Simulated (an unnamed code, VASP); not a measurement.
# Cross-check of Mn3GeC between VASP and the unnamed code

One calculation is typed for both programs; each brings its own data sets. How far apart do they land? The cell is taken from a series of runs on this material, whose earlier steps may have relaxed, scaled, displaced or heated it; both programs get it as it stands.

Method: plane waves, with VASP 6.6.1 beside it; PBEsol, in the unnamed code.

**1. The structure**

It takes space group Pm-3m (No. 221, cubic). Conventional cell: a = 3.744 Å, b = 3.744 Å, c = 3.744 Å, α = 90.00°, β = 90.00°, γ = 90.00°. Mn has 2 C at 1.87 Å and 8 Mn at 2.65 Å and 4 Ge at 2.65 Å nearest. Ge has 12 Mn at 2.65 Å nearest. C has 6 Mn at 1.87 Å nearest. Farther neighbours are not listed.

**2. The unnamed code: zone-centre phonons, PBEsol**

The unnamed code runs on its PAW soft_1 files.

Second derivatives magnify differences that forces hide, and they need a tight electronic threshold.

input.yaml

```yaml
crystal:
  lattice:
    - [3.7439734946, 0.0, 0.0]
    - [0.0, 3.7439734946, 0.0]
    - [0.0, 0.0, 3.7439734946]
  atoms:
    - { symbol: Mn, position: [0.5, 0.0, 0.5], spin: 0.92 }
    - { symbol: Mn, position: [0.0, 0.5, 0.5], spin: 0.92 }
    - { symbol: Mn, position: [0.5, 0.5, 0.0], spin: 0.92 }
    - { symbol: Ge, position: [0.0, 0.0, 0.0] }
    - { symbol: C, position: [0.5, 0.5, 0.5] }
kpoints:
  mp_grid: { grid: [12, 12, 12] }
hamiltonian:
  xc: pbesol
  pseudopotentials: { kind: paw, paw: { folder: soft_1 }, xc_functional: pbe }
scf:
  occupations: { method: gaussian, width: 0.15 }
output:
  eigenvalues: true
  populations: true
magnetization:
  spin_polarized: true
phonons:
  method: dfpt
  qmesh: [2, 2, 2]
  temperatures: { t_max: 1000, t_step: 50 }
  qpath:
    path:
      - [[0.0, 0.0, 0.0], [0.0, 0.5, 0.0], [0.5, 0.5, 0.0], [0.0, 0.0, 0.0], [0.5, 0.5, 0.5], [0.0, 0.5, 0.0]]
      - [[0.5, 0.5, 0.5], [0.5, 0.5, 0.0]]
    npoints: 10
```

Launch:

```
> dft run input.yaml --threads 4 --pin off --max-ram 10240MiB --backend cpu --events-out ev --progress --plain --runs-dir out
```

Numbers of over 12 decimals in the logs are rounded to 6 here.

Output:

```text
Engine: dft, aarch64-unknown-linux-gnu
Pseudopotentials: kind: paw
Pseudopotential: Mn, paw, valence charge 15, recommended cutoff 420 eV (normal), soft_1/Mn.paw
Pseudopotential: Ge, paw, valence charge 14, recommended cutoff 420 eV (normal), soft_1/Ge.paw
Pseudopotential: C, paw, valence charge 4, recommended cutoff 420 eV (normal), soft_1/C.paw
Functional definition: PBEsol
  exchange = pbesol_x
  correlation = pbesol_c
Crystal: 5 atoms, lattice volume = 52.481 Å³
Basis set: ecut = 420 eV, 1021 PW (Γ), exchange–correlation on 54×54×54 points (8 copies of the dense FFT grid, shifted against one another)
Bands: 40, of which v1, the nominal top of the filled ones, is band 32 counted from 1 (31 counted from 0)
Symmetry: 48 space group operations
Space group: Pm-3m (ITA 221), of the structure as read, at distance tolerance 3.7e-5 Å
Magnetic group: BNS 221.92 (UNI 1594), of the structure as read, at distance tolerance 3.7e-5 Å
k-points: 84 of 1728
Non-local potential: Mn, projectors of the file, l = 0: 3, l = 1: 2, l = 2: 3, l = 3: 1
Non-local potential: Ge, projectors of the file, l = 0: 2, l = 1: 2, l = 2: 3, l = 3: 1
Non-local potential: C, projectors of the file, l = 0: 2, l = 1: 2, l = 2: 1
PAW form: soft (Blöchl's): semilocal exchange-correlation on the pseudo side does not see the compensation charge
PAW frozen core: Mn, regenerated for the run's functional, and the local potential with it (the file was generated under x = pbe(κ = 0.804, μ = 0.219515), c = pbe(β = 0.066725))
PAW frozen core: Ge, regenerated for the run's functional, and the local potential with it (the file was generated under x = pbe(κ = 0.804, μ = 0.219515), c = pbe(β = 0.066725))
PAW frozen core: C, regenerated for the run's functional, and the local potential with it (the file was generated under x = pbe(κ = 0.804, μ = 0.219515), c = pbe(β = 0.066725))
PAW one-centre angular grid: Mn, 590 points (default); XC on 64 Gauss nodes
PAW one-centre angular grid: Ge, 590 points (default); XC on 64 Gauss nodes
PAW one-centre angular grid: C, 110 points (default); XC on 64 Gauss nodes
Initial density: superposition of atomic densities (chi_scale 0.1, normalization cell, long waves kept (reshape's long-wave potential 0.00 eV rms))
Starting moments: Σ|m| = 2.76 μB on 3 of 5 sites
Initial wavefunctions: pseudopotential atomic-orbital guess
Functional: x = pbesol(κ = 0.804, μ = 0.123457), c = pbesol(β = 0.046)
SCF 1 converged in 14 iterations: F = -16107.172798 eV  dr2 = 2.71e-9
  greatest PAW one-centre occupation: 1.001 electrons in one spin orbital (limit 2), on the Mn atom at site 2 (counted from 0), in its partial waves of l = 1
a single point of the input's cell can leave the moments in the input for a lower state (scf.lower_state_search): this run first made a single point of its cell. This run's own SCFs start from the density of the state that the single point found, with the moments in the input. The single point stayed on the moments in the input.
Initial density: read from a saved state, or passed on in memory by an earlier SCF of this step, an earlier step, the calling program or the single point that the run made first
Stability of the state it starts from, as read at its close in the collinear treatment: not read negative (Ritz values of 1 − χ₀K, real part plus size of imaginary part, from 1.0 to 1.3, by its mixing steps under the symmetry group of the SCF that read it); its run was given moments
Starting moments: Σ|m| = 2.76 μB on 3 of 5 sites; this step starts from the density that it was given
iter 1 solved again at ethr=4.37e-8 eV; its pass at ethr=3.10e-3 eV (dr2=2.75e-5 eV) is discarded
SCF iter   1: F=—  HF=-16107.172798 eV  |F-HF|=—  |Δ(HF+E_count)|=         —  Δρ=1.05e-6 (↑1.05e-6 ↓3.64e-7)  dr2=1.01e-9  dr2_m=7.30e-11  M=2.761 μB ∫|m|=3.164 μB  β_m=0.65  ethr=4.37e-8  ⟨swp⟩=3.7  Hψ=40080  notcnv=0
eigensolver tolerance schedule: the retry pair's looser diagonalisation over-reported the residual by 27372.63 of it (diagonalisation noise at 0.63 of the residual, at the tolerance the schedule requests for it); recorded, not acted on — ethr = c·dr2/N_el stays at c = 1.0e-1
preconditioner: auto → none  [metal: Δε(μ)=0.012 eV  Ē_g=11.708 eV  σ=0.150 eV  W_gap=0.05  n_scr=6 (ndim 8)  ℏωp=32.0 eV  f_vac=0.000  D(μ)=3.22/eV (n_scr^D=26)]
SCF iter   2: F=—  HF=-16107.172798 eV  |F-HF|=—  |Δ(HF+E_count)|=   6.54e-7  Δρ=1.04e-6 (↑1.04e-6 ↓7.59e-7)  dr2=1.25e-9  dr2_m=1.39e-11  M=2.761 μB ∫|m|=3.164 μB  β_m=0.30  ethr=1.60e-12  ⟨swp⟩=3.3  Hψ=16353  notcnv=0
SCF iter   3: F=—  HF=-16107.172798 eV  |F-HF|=—  |Δ(HF+E_count)|=  3.49e-10  Δρ=2.67e-7 (↑2.30e-7 ↓2.67e-7)  dr2=6.30e-11  dr2_m=5.72e-12  M=2.761 μB ∫|m|=3.164 μB  β_m=0.65  ethr=1.60e-12  ⟨swp⟩=2.5  Hψ=11652  notcnv=0
SCF iter   4: F=—  HF=-16107.172798 eV  |F-HF|=—  |Δ(HF+E_count)|=  3.64e-11  Δρ=1.20e-7 (↑1.20e-7 ↓7.90e-8)  dr2=3.24e-12  dr2_m=3.69e-12  M=2.761 μB ∫|m|=3.164 μB  β_m=0.76  ethr=1.00e-12  ⟨swp⟩=1.0  Hψ=6720  notcnv=0
SCF iter   5: F=-16107.172798 eV  HF=-16107.172798 eV  |F-HF|=1.09e-11  |Δ(HF+E_count)|=  1.82e-11  Δρ=8.99e-8 (↑8.99e-8 ↓3.78e-8)  dr2=9.05e-12  dr2_m=4.33e-13  M=2.761 μB ∫|m|=3.164 μB  ethr=1.00e-12  ⟨swp⟩=3.9  Hψ=23649  notcnv=0
[...]
SCF iter   4: F=-16107.172798 eV  HF=-16107.172798 eV  |F-HF|=1.82e-12  |Δ(HF+E_count)|=  3.64e-12  Δρ=6.23e-8 (↑6.00e-8 ↓6.23e-8)  dr2=4.38e-12  dr2_m=9.30e-14  M=2.761 μB ∫|m|=3.164 μB  ethr=1.00e-12  ⟨swp⟩=3.0  Hψ=14469  notcnv=0
SCF 3 converged in 4 iterations: F = -16107.172798 eV  dr2 = 4.38e-12
phonons: the bands overlap, so this run is a metal and interpolates without the dipole-dipole term. If the crystal is really an insulator or semiconductor, its LO-TO splitting is missing
NSCF: frozen V_eff on 84 k-points
NSCF: frozen V_eff on 343 k-points
DFPT response loops at q = (0, 0, 0) (fractional): preconditioner auto → Kerker (q_TF=auto, 2.813 Å⁻¹) (partly filled bands, converged f_vac=0.000); β = 1.00, the filter's whole step (`scf.mixing.beta` (0.30) is not read by the response loops under this deck's `scf.mixing.preconditioner`; to damp them name `kerker` or `kerker_dos`, under which they read `scf.mixing.beta`, and type it under 1.00, their step now; both keys bind the ground state too); Broyden in place of MSR1
NSCF: frozen V_eff on 686 k-points
DFPT response loops at q = (0, 0, -0.5) (fractional): mixed as the last ones told, above
NSCF: frozen V_eff on 686 k-points
DFPT response loops at q = (0, -0.5, -0.5) (fractional): mixed as the last ones told, above
NSCF: frozen V_eff on 686 k-points
DFPT response loops at q = (-0.5, -0.5, -0.5) (fractional): mixed as the last ones told, above
SCF converged after 5 iterations
Magnetization: 2.7610 μB (32.8805 up, 30.1195 down)
Absolute magnetization: 3.1619 μB (∫|ρ↑−ρ↓|, with the PAW one-centre terms)
Spin contamination: 0.0360 ħ² per cell (⟨S²⟩ above its minimum at these occupations)
Per-site moments (μB) at R_I (Å): [(0.837704, 0.772195), (0.837704, 0.772195), (0.837704, 0.772195), (-0.077966, 1.092048), (-0.080549, 0.772195)]
Free energy (F): -16107.172798 eV
Harris-Foulkes:  -16107.172798 eV  (|F-HF|=1.09e-11)
Internal energy: -16107.136574 eV  (E = F + TS)
E sigma→0 (E₀):  -16107.154686 eV
Entropy (-TS):   -0.036224 eV (-7.245 meV/atom)
Fermi energy:    18.088151 eV
--- Per-component energies (eV) ---
  E_band       = -560.271387
  E_kinetic    = 1153.713689
  E_local      = -7501.697234  (includes V_loc(G=0)·N_el)
  E_nonlocal   = 1621.761345
  E_hartree    = 3034.226444
  E_xc         = -450.420154
  E_vxc        = -550.550762  (∫ρ·V_xc dr)
  E_paw        = -5963.585207  (= ΣΔE_a)
  E_vpaw       = -1351.951349  (= ΣTr[D̂ρ^β])
  E_aug_tail   = 0.000259  (compensation charges beyond the density's cutoff)
  E_ewald      = -8002.583707
  E_core_change = 1.447990  (= ΣΔE_core)
  E_smearing   = -0.036224  (= −TS)
  E_closure    = -0.000000  (closes the sum)
  Σ components = -16107.172798   (vs F -16107.172798, Δ=0.00e0)
--- Band table (eV; the first three rows and the last of 168) ---
  k-point 0 ↑: bands = [... 28 lower, 17.0653, 17.0653, 17.6205, 17.6205, 18.8527, 18.9282, 18.9282, 18.9282, ... 4 higher]
  k-point 1 ↑: bands = [... 28 lower, 17.0760, 17.0760, 17.4214, 17.6215, 18.8096, 18.9284, 18.9507, 18.9507, ... 4 higher]
  k-point 2 ↑: bands = [... 28 lower, 17.0084, 17.1029, 17.1029, 17.6232, 18.6822, 18.9287, 19.0468, 19.0468, ... 4 higher]
  k-point 83 ↓: bands = [... 28 lower, 17.1083, 17.1083, 17.1083, 18.9620, 18.9620, 19.5815, 19.5815, 19.5815, ... 4 higher]
--- Phonons (Γ-DFPT): 4 representative perturbations + reference (Σ response iterations 12) ---
  ASR residual: 1.105e-4 → 0.000e0 eV/Å²; symmetrization residual: 4.064e-6 eV/Å²
  ASR residual per site (eV/Å²): 1.11e-4 1.11e-4 1.11e-4 1.26e-5 9.49e-6
  Γ frequencies (cm⁻¹): 0.00 0.00 0.00 101.96 101.96 101.96 173.00 173.00 173.00 230.90 230.90 230.90 717.96 717.96 717.96
--- Phonons (arbitrary-q DFPT): 4 irreducible q on the 2×2×2 mesh ---
  q = [0.0000, 0.0000, 0.0000] (star 1, of the zone-centre solve; hermiticity 3.23e-7, symmetrization 9.17e-13): -0.00 -0.00 0.00 101.96 101.96 101.96 173.00 173.00 173.00 230.90 230.90 230.90 717.96 717.96 717.96
  q = [0.0000, 0.0000, -0.5000] (star 3, 9 solved perturbations in 2646 linear systems a pass and spin channel, the states on 343 of 1728 k-point pairs; hermiticity 2.16e-7, symmetrization 5.07e-13): 104.51 104.51 137.87 137.87 160.49 176.67 193.40 193.40 206.41 223.40 223.40 384.10 726.50 726.50 796.82
  q = [0.0000, -0.5000, -0.5000] (star 3, 9 solved perturbations in 2646 linear systems a pass and spin channel, the states on 343 of 1728 k-point pairs; hermiticity 2.57e-7, symmetrization 1.91e-13): 20.36 152.74 160.32 160.32 170.93 170.93 199.31 199.31 216.31 243.80 330.18 409.30 734.34 805.68 805.68
  q = [-0.5000, -0.5000, -0.5000] (star 1, 4 solved perturbations in 931 linear systems a pass and spin channel, the states on 343 of 1728 k-point pairs; hermiticity 2.11e-7, symmetrization 1.86e-12): -64.56 -64.56 -64.56 159.60 159.60 159.60 258.70 258.70 258.70 314.94 314.94 439.63 806.12 806.12 806.12
  sum rule: each row above includes the acoustic sum rule's correction from the zone centre's row sums; it moved no ω² by more than (0.74 cm⁻¹)²
  mesh force constants: q→R imaginary residual 3.48e-18; ASR residual 1.105e-4 → 0.000e0 eV/Å²; symmetrization residual 4.263e-14 eV/Å²
  interpolated dispersion: 62 rows × 15 modes
  density of states and harmonic sums: on the 18×18×18 q-mesh, interpolated from the force constants of a 2×2×2 supercell (no non-analytic term)
  largest difference from the sums on the solved wave vectors: F 8.28e-2 eV, S 1.39e-4 and C_V 5.59e-5 eV/K
  zero-point energy: 0.285412 eV/cell   skipped modes (ω ≤ 0): 42, of them read as no rigid motion or as one in doubt: 39 (1.003e-1 modes/cell left out, lowest -64.56 cm⁻¹)   left out of the sums: 6.72e-3 of the cell's modes: C_V's classical limit lies that fraction below 3 k_B per atom; for a crystal, a wire or a layer, F and S can be off by more, and a phonons.interpolated_qmesh denser along its periods is the remedy for the sampling
--- Löwdin populations: 5 sites ---
  site symbol       q [e]    m [muB]
     0     Mn     14.4322     1.0183
     1     Mn     14.4322     1.0183
     2     Mn     14.4322     1.0183
     3     Ge     14.4756    -0.1690
     4      C      4.7996    -0.1244
  spilling = 0.006798 (of n_electrons = 63.000000)
```

Elapsed: 14 min, on 4 threads of Arm Neoverse V2, shared host; peak memory 4 GiB.

Reading the cycles: dr2 is the Hartree energy of the density residual (eV), the measure of convergence; HF is the Harris–Foulkes estimate of the energy, which meets the free energy F at convergence.

(Continued in part 2 of 3.)

[Lines on the potential files, build, host, timing and source positions are cut from VASP's logs without a mark.]

[Logs are printed without paths, hosts, clocks, repeated set-up lines and the standing remarks that a program may print on its own settings, such as how far it seeks lower states.]

[Hosts, paths, dates, database ids (printed as entryN), source tags and the programs' standing remarks are cut or masked in the printed files.]

[VASP runs that did not converge can be left out without a line of their own.]
